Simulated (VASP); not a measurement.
# Cu3Pt (Pm-3m) in VASP: settings compared

The runs below take Cu3Pt through single point, with LDA, PBEsol, BLYP.

All numbers are computed with VASP 6.6.1; they aren't measurements. Logs are shortened: lines on timing, memory, paths and dates and some standing lists are left out, and cuts for length are marked.

## 1. The cell of the first run

The structure is cubic, space group Pm-3m (No. 221). Conventional cell: a = 3.710 Å, b = 3.710 Å, c = 3.710 Å, α = 90.00°, β = 90.00°, γ = 90.00°. Cu (site symmetry 4/mmm) has 8 Cu at 2.62 Å and 4 Pt at 2.62 Å within 3.5 Å. Pt (site symmetry m-3m) has 12 Cu at 2.62 Å within 3.5 Å.

## 2. Single point, LDA

The input, INCAR:

```
SYSTEM = Cu3Pt
ALGO = Normal ; EDIFF = 1E-6
ENCUT = 520 ; ISIF = 2
ISMEAR = -1 ; LASPH = .TRUE.
LCHARG = .FALSE. ; LREAL = .FALSE.
LWAVE = .FALSE. ; NBANDS = 30
NELM = 100 ; PREC = Accurate
SIGMA = 0.05
```

The input, KPOINTS:

```
k-points
0
G
  7 7 7
  0 0 0
```

The input, POSCAR:

```
Cu3Pt
1.0
    3.7100000000      0.0000000000      0.0000000000
    0.0000000000      3.7100000000      0.0000000000
    0.0000000000      0.0000000000      3.7100000000
Cu Pt
3 1
Direct
    0.0000000000      0.5000000000      0.5000000000
    0.5000000000      0.0000000000      0.5000000000
    0.5000000000      0.5000000000      0.0000000000
    0.0000000000      0.0000000000      0.0000000000
```

Potentials or basis: VASP PAW LDA potentials, release 64 (Cu, Pt).

Command:

```bash
$ cat potpaw_LDA.64/Cu/POTCAR potpaw_LDA.64/Pt/POTCAR > POTCAR
$ mpirun -np 1 vasp_std > vasp.out
```

OUTCAR:

```text
SYSTEM = Cu3Pt
   EDIFF = 1E-6
   ENCUT = 520
   ISIF = 2
   ISMEAR = -1
   LASPH = .TRUE.
   LREAL = .FALSE.
   NELM = 100
   PREC = Accurate

 ion  position               nearest neighbor table
   1  0.000  0.500  0.500-   2 2.62   3 2.62   4 2.62   3 2.62   4 2.62   2 2.62   4 2.62   4 2.62
                             2 2.62   3 2.62   3 2.62   2 2.62
   2  0.500  0.000  0.500-   1 2.62   3 2.62   4 2.62   3 2.62   4 2.62   1 2.62   3 2.62   3 2.62
                             1 2.62   4 2.62   4 2.62   1 2.62
   3  0.500  0.500  0.000-   1 2.62   2 2.62   4 2.62   1 2.62   2 2.62   2 2.62   4 2.62   2 2.62
                             1 2.62   4 2.62   1 2.62   4 2.62
   4  0.000  0.000  0.000-   1 2.62   2 2.62   3 2.62   1 2.62   2 2.62   1 2.62   3 2.62   1 2.62
                             2 2.62   3 2.62   2 2.62   3 2.62

  LATTYP: Found a simple cubic cell.
 ALAT       =     3.7100000000

  Lattice vectors:

 A1 = (   3.7100000000,   0.0000000000,   0.0000000000)
 A2 = (   0.0000000000,   3.7100000000,   0.0000000000)
 A3 = (   0.0000000000,   0.0000000000,   3.7100000000)

Analysis of symmetry for initial positions (statically):
=====================================================================
 Subroutine PRICEL returns:
 Original cell was already a primitive cell.

 Routine SETGRP: Setting up the symmetry group for a
 simple cubic supercell.

 Subroutine GETGRP returns: Found 48 space group operations
 (whereof 48 operations were pure point group operations)
 out of a pool of 48 trial point group operations.

The static configuration has the point symmetry O_h .

Analysis of symmetry for dynamics (positions and initial velocities):
=====================================================================
 Subroutine PRICEL returns:
 Original cell was already a primitive cell.

 Routine SETGRP: Setting up the symmetry group for a
 simple cubic supercell.

 Subroutine GETGRP returns: Found 48 space group operations
 (whereof 48 operations were pure point group operations)
 out of a pool of 48 trial point group operations.

The dynamic configuration has the point symmetry O_h .

 Subroutine INISYM returns: Found 48 space group operations
 (whereof 48 operations are pure point group operations),
 and found     1 'primitive' translations

----------------------------------------------------------------------------------------

                                     Primitive cell

  volume of cell :      51.0648

  direct lattice vectors                    reciprocal lattice vectors
     3.710000000  0.000000000  0.000000000     0.269541779  0.000000000  0.000000000
     0.000000000  3.710000000  0.000000000     0.000000000  0.269541779  0.000000000
     0.000000000  0.000000000  3.710000000     0.000000000  0.000000000  0.269541779

  length of vectors
     3.710000000  3.710000000  3.710000000     0.269541779  0.269541779  0.269541779

  position of ions in fractional coordinates (direct lattice)
     0.000000000  0.500000000  0.500000000
     0.500000000  0.000000000  0.500000000
     0.500000000  0.500000000  0.000000000
     0.000000000  0.000000000  0.000000000

  ion indices of the primitive-cell ions
   primitive index   ion index
                 1           1
                 2           2
                 3           3
                 4           4

----------------------------------------------------------------------------------------

 KPOINTS: k-points

Automatic generation of k-mesh.
 Grid dimensions read from file:
 generate k-points for:    7    7    7

 Generating k-lattice:

  Cartesian coordinates                     Fractional coordinates (reciprocal lattice)
     0.038505968  0.000000000  0.000000000     0.142857143  0.000000000  0.000000000
     0.000000000  0.038505968  0.000000000     0.000000000  0.142857143  0.000000000
     0.000000000  0.000000000  0.038505968     0.000000000  0.000000000  0.142857143

  Length of vectors
     0.038505968  0.038505968  0.038505968

  Shift w.r.t. Gamma in fractional coordinates (k-lattice)
     0.000000000  0.000000000  0.000000000

 Subroutine IBZKPT returns following result:
 ===========================================

 Found     20 irreducible k-points:

 Following reciprocal coordinates:
            Coordinates               Weight
  0.000000  0.000000  0.000000      1.000000
  0.142857  0.000000  0.000000      6.000000
  0.285714  0.000000  0.000000      6.000000
  0.428571  0.000000  0.000000      6.000000
  0.142857  0.142857  0.000000     12.000000
  0.285714  0.142857  0.000000     24.000000
[... 12 lines left out ...]
  0.428571  0.428571  0.285714     24.000000
  0.428571  0.428571  0.428571      8.000000
   k-points           NKPTS =     20   k-points in BZ     NKDIM =     20   number of bands    NBANDS=     30
   number of dos      NEDOS =    301   number of ions     NIONS =      4
   total plane-waves  NPLWV =  21952
   dimension x,y,z NGX =    28 NGY =   28 NGZ =   28
   dimension x,y,z NGXF=    56 NGYF=   56 NGZF=   56
   ions per type =               3   1
   NGX,Y,Z   is equivalent  to a cutoff of  12.55, 12.55, 12.55 a.u.
   NGXF,Y,Z  is equivalent  to a cutoff of  25.09, 25.09, 25.09 a.u.
 SYSTEM =  Cu3Pt
   PREC   = accura    normal or accurate (medium, high low for compatibility)
   ISTART =      0    job   : 0-new  1-cont  2-samecut
   ICHARG =      2    charge: 1-file 2-atom 10-const
   ISPIN  =      1    spin polarized calculation?
   LNONCOLLINEAR =      F non collinear calculations
   LSORBIT =      F    spin-orbit coupling
   LASPH  =      T    aspherical Exc in radial PAW
   ENCUT  =  520.0 eV  38.22 Ry    6.18 a.u.   6.90  6.90  6.90*2*pi/ulx,y,z
   NELM   =    100;   NELMIN=  2; NELMDL= -5     # of ELM steps
   EDIFF  = 0.1E-05   stopping-criterion for ELM
   LREAL  =      F    real-space projection
   EDIFFG = 0.1E-04   stopping-criterion for IOM
   NSW    =      0    number of steps for IOM
   IBRION =     -1    ionic relax: 0-MD 1-quasi-New 2-CG
   NFREE  =      0    steps in history (QN), initial steepest desc. (CG)
   ISIF   =      2    stress and relaxation
   ISYM   =      2    0-nonsym 1-usesym 2-fastsym
   POTIM  = 0.5000    time-step for ionic-motion
   TEBEG  =    0.0;   TEEND  =   0.0 temperature during run
   PSTRESS=    0.0 pullay stress
   NELECT =      43.0000    total number of electrons
   NUPDOWN=      -1.0000    fix difference up-down
   EMIN   =  10.00;   EMAX   =-10.00  energy-range for DOS
   EFERMI =   0.00;   METHOD = LEGACY
   ISMEAR =    -1;   SIGMA  =   0.05  broadening in eV -4-tet -1-fermi 0-gaus
   EFERMI_NEDOS =   21; number of points for ismear=-14 and -15
   IALGO  =     38    algorithm
   IMIX   =      4    mixing-type and parameters
     AMIX     =   0.40;   BMIX     =  1.00
     AMIX_MAG =   1.60;   BMIX_MAG =  1.00
  volume/ion in A,a.u.               =      12.77        86.15
  Fermi-wavevector in a.u.,A,eV,Ry     =   1.545932  2.921388 32.516645  2.389906
  Thomas-Fermi vector in A             =   2.651240
   LORBIT       =      0    0 simple, 1 ext, 2 COOP (PROOUT), +10 PAW based schemes
   GGA     = CA    functional components
   LHFCALC =     F    Hartree Fock is set to
   AEXX    =    0.0000 exact exchange contribution
   IVDW    =     0    specifies the selected vdW correction
   LEPSILON=     F    determine dielectric tensor
   LRPA    =     F    only Hartree local field effects (RPA)
 non-spin polarized calculation
  energy-cutoff  :      520.00
  volume of cell :       51.06
 maximum number of plane-waves:      1388
 NGX is ok and might be reduce to    28
   NGX = 13   NGY = 13   NGZ = 13

 number of electron      43.0000101 magnetization

 Free energy of the ion-electron system (eV)
  ---------------------------------------------------
  ext. energy  EPLUGINS =         0.00000000
  ---------------------------------------------------
  free energy    TOTEN  =       -22.03212375 eV

  energy without entropy =      -22.01421940  energy(sigma->0) =      -22.02317158

 E-fermi :   7.9855     XC(G=0): -13.1999

 val. band max:        7.9785419686   @ k =   0.4286   0.4286   0.0000
 cond. band min:       7.9992357994   @ k =   0.4286   0.2857   0.2857
 fundamental gap:      0.0206938307
 Fermi energy:         7.9854819615

 k-point     1 :       0.0000    0.0000    0.0000
  band No.  band energies     occupation
      1      -1.2108      2.00000
      2       2.5671      2.00000
      3       2.5671      2.00000
      4       3.4043      2.00000
      5       3.4043      2.00000
      6       3.4043      2.00000
[... 22 lines left out ...]
     29      19.5596      0.00000
     30      19.5596      0.00000

 k-point     2 :       0.1429    0.0000    0.0000
  band No.  band energies     occupation
      1      -0.9569      2.00000
      2       2.6750      2.00000
      3       2.6866      2.00000
      4       3.4762      2.00000
      5       3.4932      2.00000
      6       3.4932      2.00000
[... 22 lines left out ...]
     29      19.4080      0.00000
     30      19.4411      0.00000

 k-point     3 :       0.2857    0.0000    0.0000
  band No.  band energies     occupation
      1      -0.2274      2.00000
      2       2.7748      2.00000
      3       2.9912      2.00000
      4       3.6707      2.00000
      5       3.7571      2.00000
      6       3.7571      2.00000
[... 22 lines left out ...]
     29      18.7471      0.00000
     30      19.2655      0.00000

 k-point     4 :       0.4286    0.0000    0.0000
  band No.  band energies     occupation
      1       0.8213      2.00000
      2       2.2612      2.00000
      3       3.2905      2.00000
      4       3.8956      2.00000
      5       4.1517      2.00000
      6       4.1517      2.00000
[... 484 lines left out ...]
     29      22.2539      0.00000
     30      23.0255      0.00000

 k-point    19 :       0.4286    0.4286    0.2857
  band No.  band energies     occupation
      1       2.4243      2.00000
      2       2.7565      2.00000
      3       2.8249      2.00000
      4       3.3122      2.00000
      5       4.6690      2.00000
      6       5.0280      2.00000
[... 22 lines left out ...]
     29      23.4397      0.00000
     30      24.2409      0.00000

 k-point    20 :       0.4286    0.4286    0.4286
  band No.  band energies     occupation
      1       2.4432      2.00000
      2       2.5598      2.00000
      3       2.5598      2.00000
      4       3.1777      2.00000
      5       4.9627      2.00000
      6       4.9627      2.00000
[... 22 lines left out ...]
     29      26.0580      0.00000
     30      26.0874      0.00000

------------------------ aborting loop because EDIFF is reached ----------------------------------------

  FORCE on cell =-STRESS in cart. coord.  units (eV):
  Direction    XX          YY          ZZ          XY          YZ          ZX
  --------------------------------------------------------------------------------------
  -------------------------------------------------------------------------------------
  Total       -3.5862479     -3.5862479     -3.5862479     -0.0000000      0.0000000     -0.0000000
  in kB     -112.5198530   -112.5198530   -112.5198530     -0.0000000      0.0000000     -0.0000000
  external PRESSURE =    -112.5198530 kB  Pullay stress =       0.0000000 kB

 VOLUME and BASIS-vectors are now :
 -----------------------------------------------------------------------------
  energy-cutoff  :      520.00
  volume of cell :       51.06
      direct lattice vectors                 reciprocal lattice vectors
     3.710000000  0.000000000  0.000000000     0.269541779  0.000000000  0.000000000
     0.000000000  3.710000000  0.000000000     0.000000000  0.269541779  0.000000000
     0.000000000  0.000000000  3.710000000     0.000000000  0.000000000  0.269541779

 POSITION                                       TOTAL-FORCE (eV/Angst)
 -----------------------------------------------------------------------------------
      0.00000      1.85500      1.85500         0.000000      0.000000      0.000000
      1.85500      0.00000      1.85500         0.000000      0.000000      0.000000
      1.85500      1.85500      0.00000         0.000000      0.000000      0.000000
      0.00000      0.00000      0.00000         0.000000      0.000000      0.000000
 -----------------------------------------------------------------------------------
    total drift:                                0.000000      0.000000      0.000000

  FREE ENERGIE OF THE ION-ELECTRON SYSTEM (eV)
  ---------------------------------------------------
  free  energy   TOTEN  =       -22.0321237496 eV

  energy  without entropy=      -22.0142194019  energy(sigma->0) =      -22.02317158
```

Run time: 43 s. Hardware: 1 thread of AMD EPYC 7R13, shared host; peak memory 0.13 GiB.

What came out:

```
Free energy            : -22.0321 eV
Pressure               : -11.3 GPa
Band gap on the k mesh : zero (an odd number of electrons rules out a gap without spin polarisation)
```

Caveat: the cell stands under tension; spin-orbit coupling is left out, which moves the levels of the heavy elements.

(Part 1 of 2 ends here.)
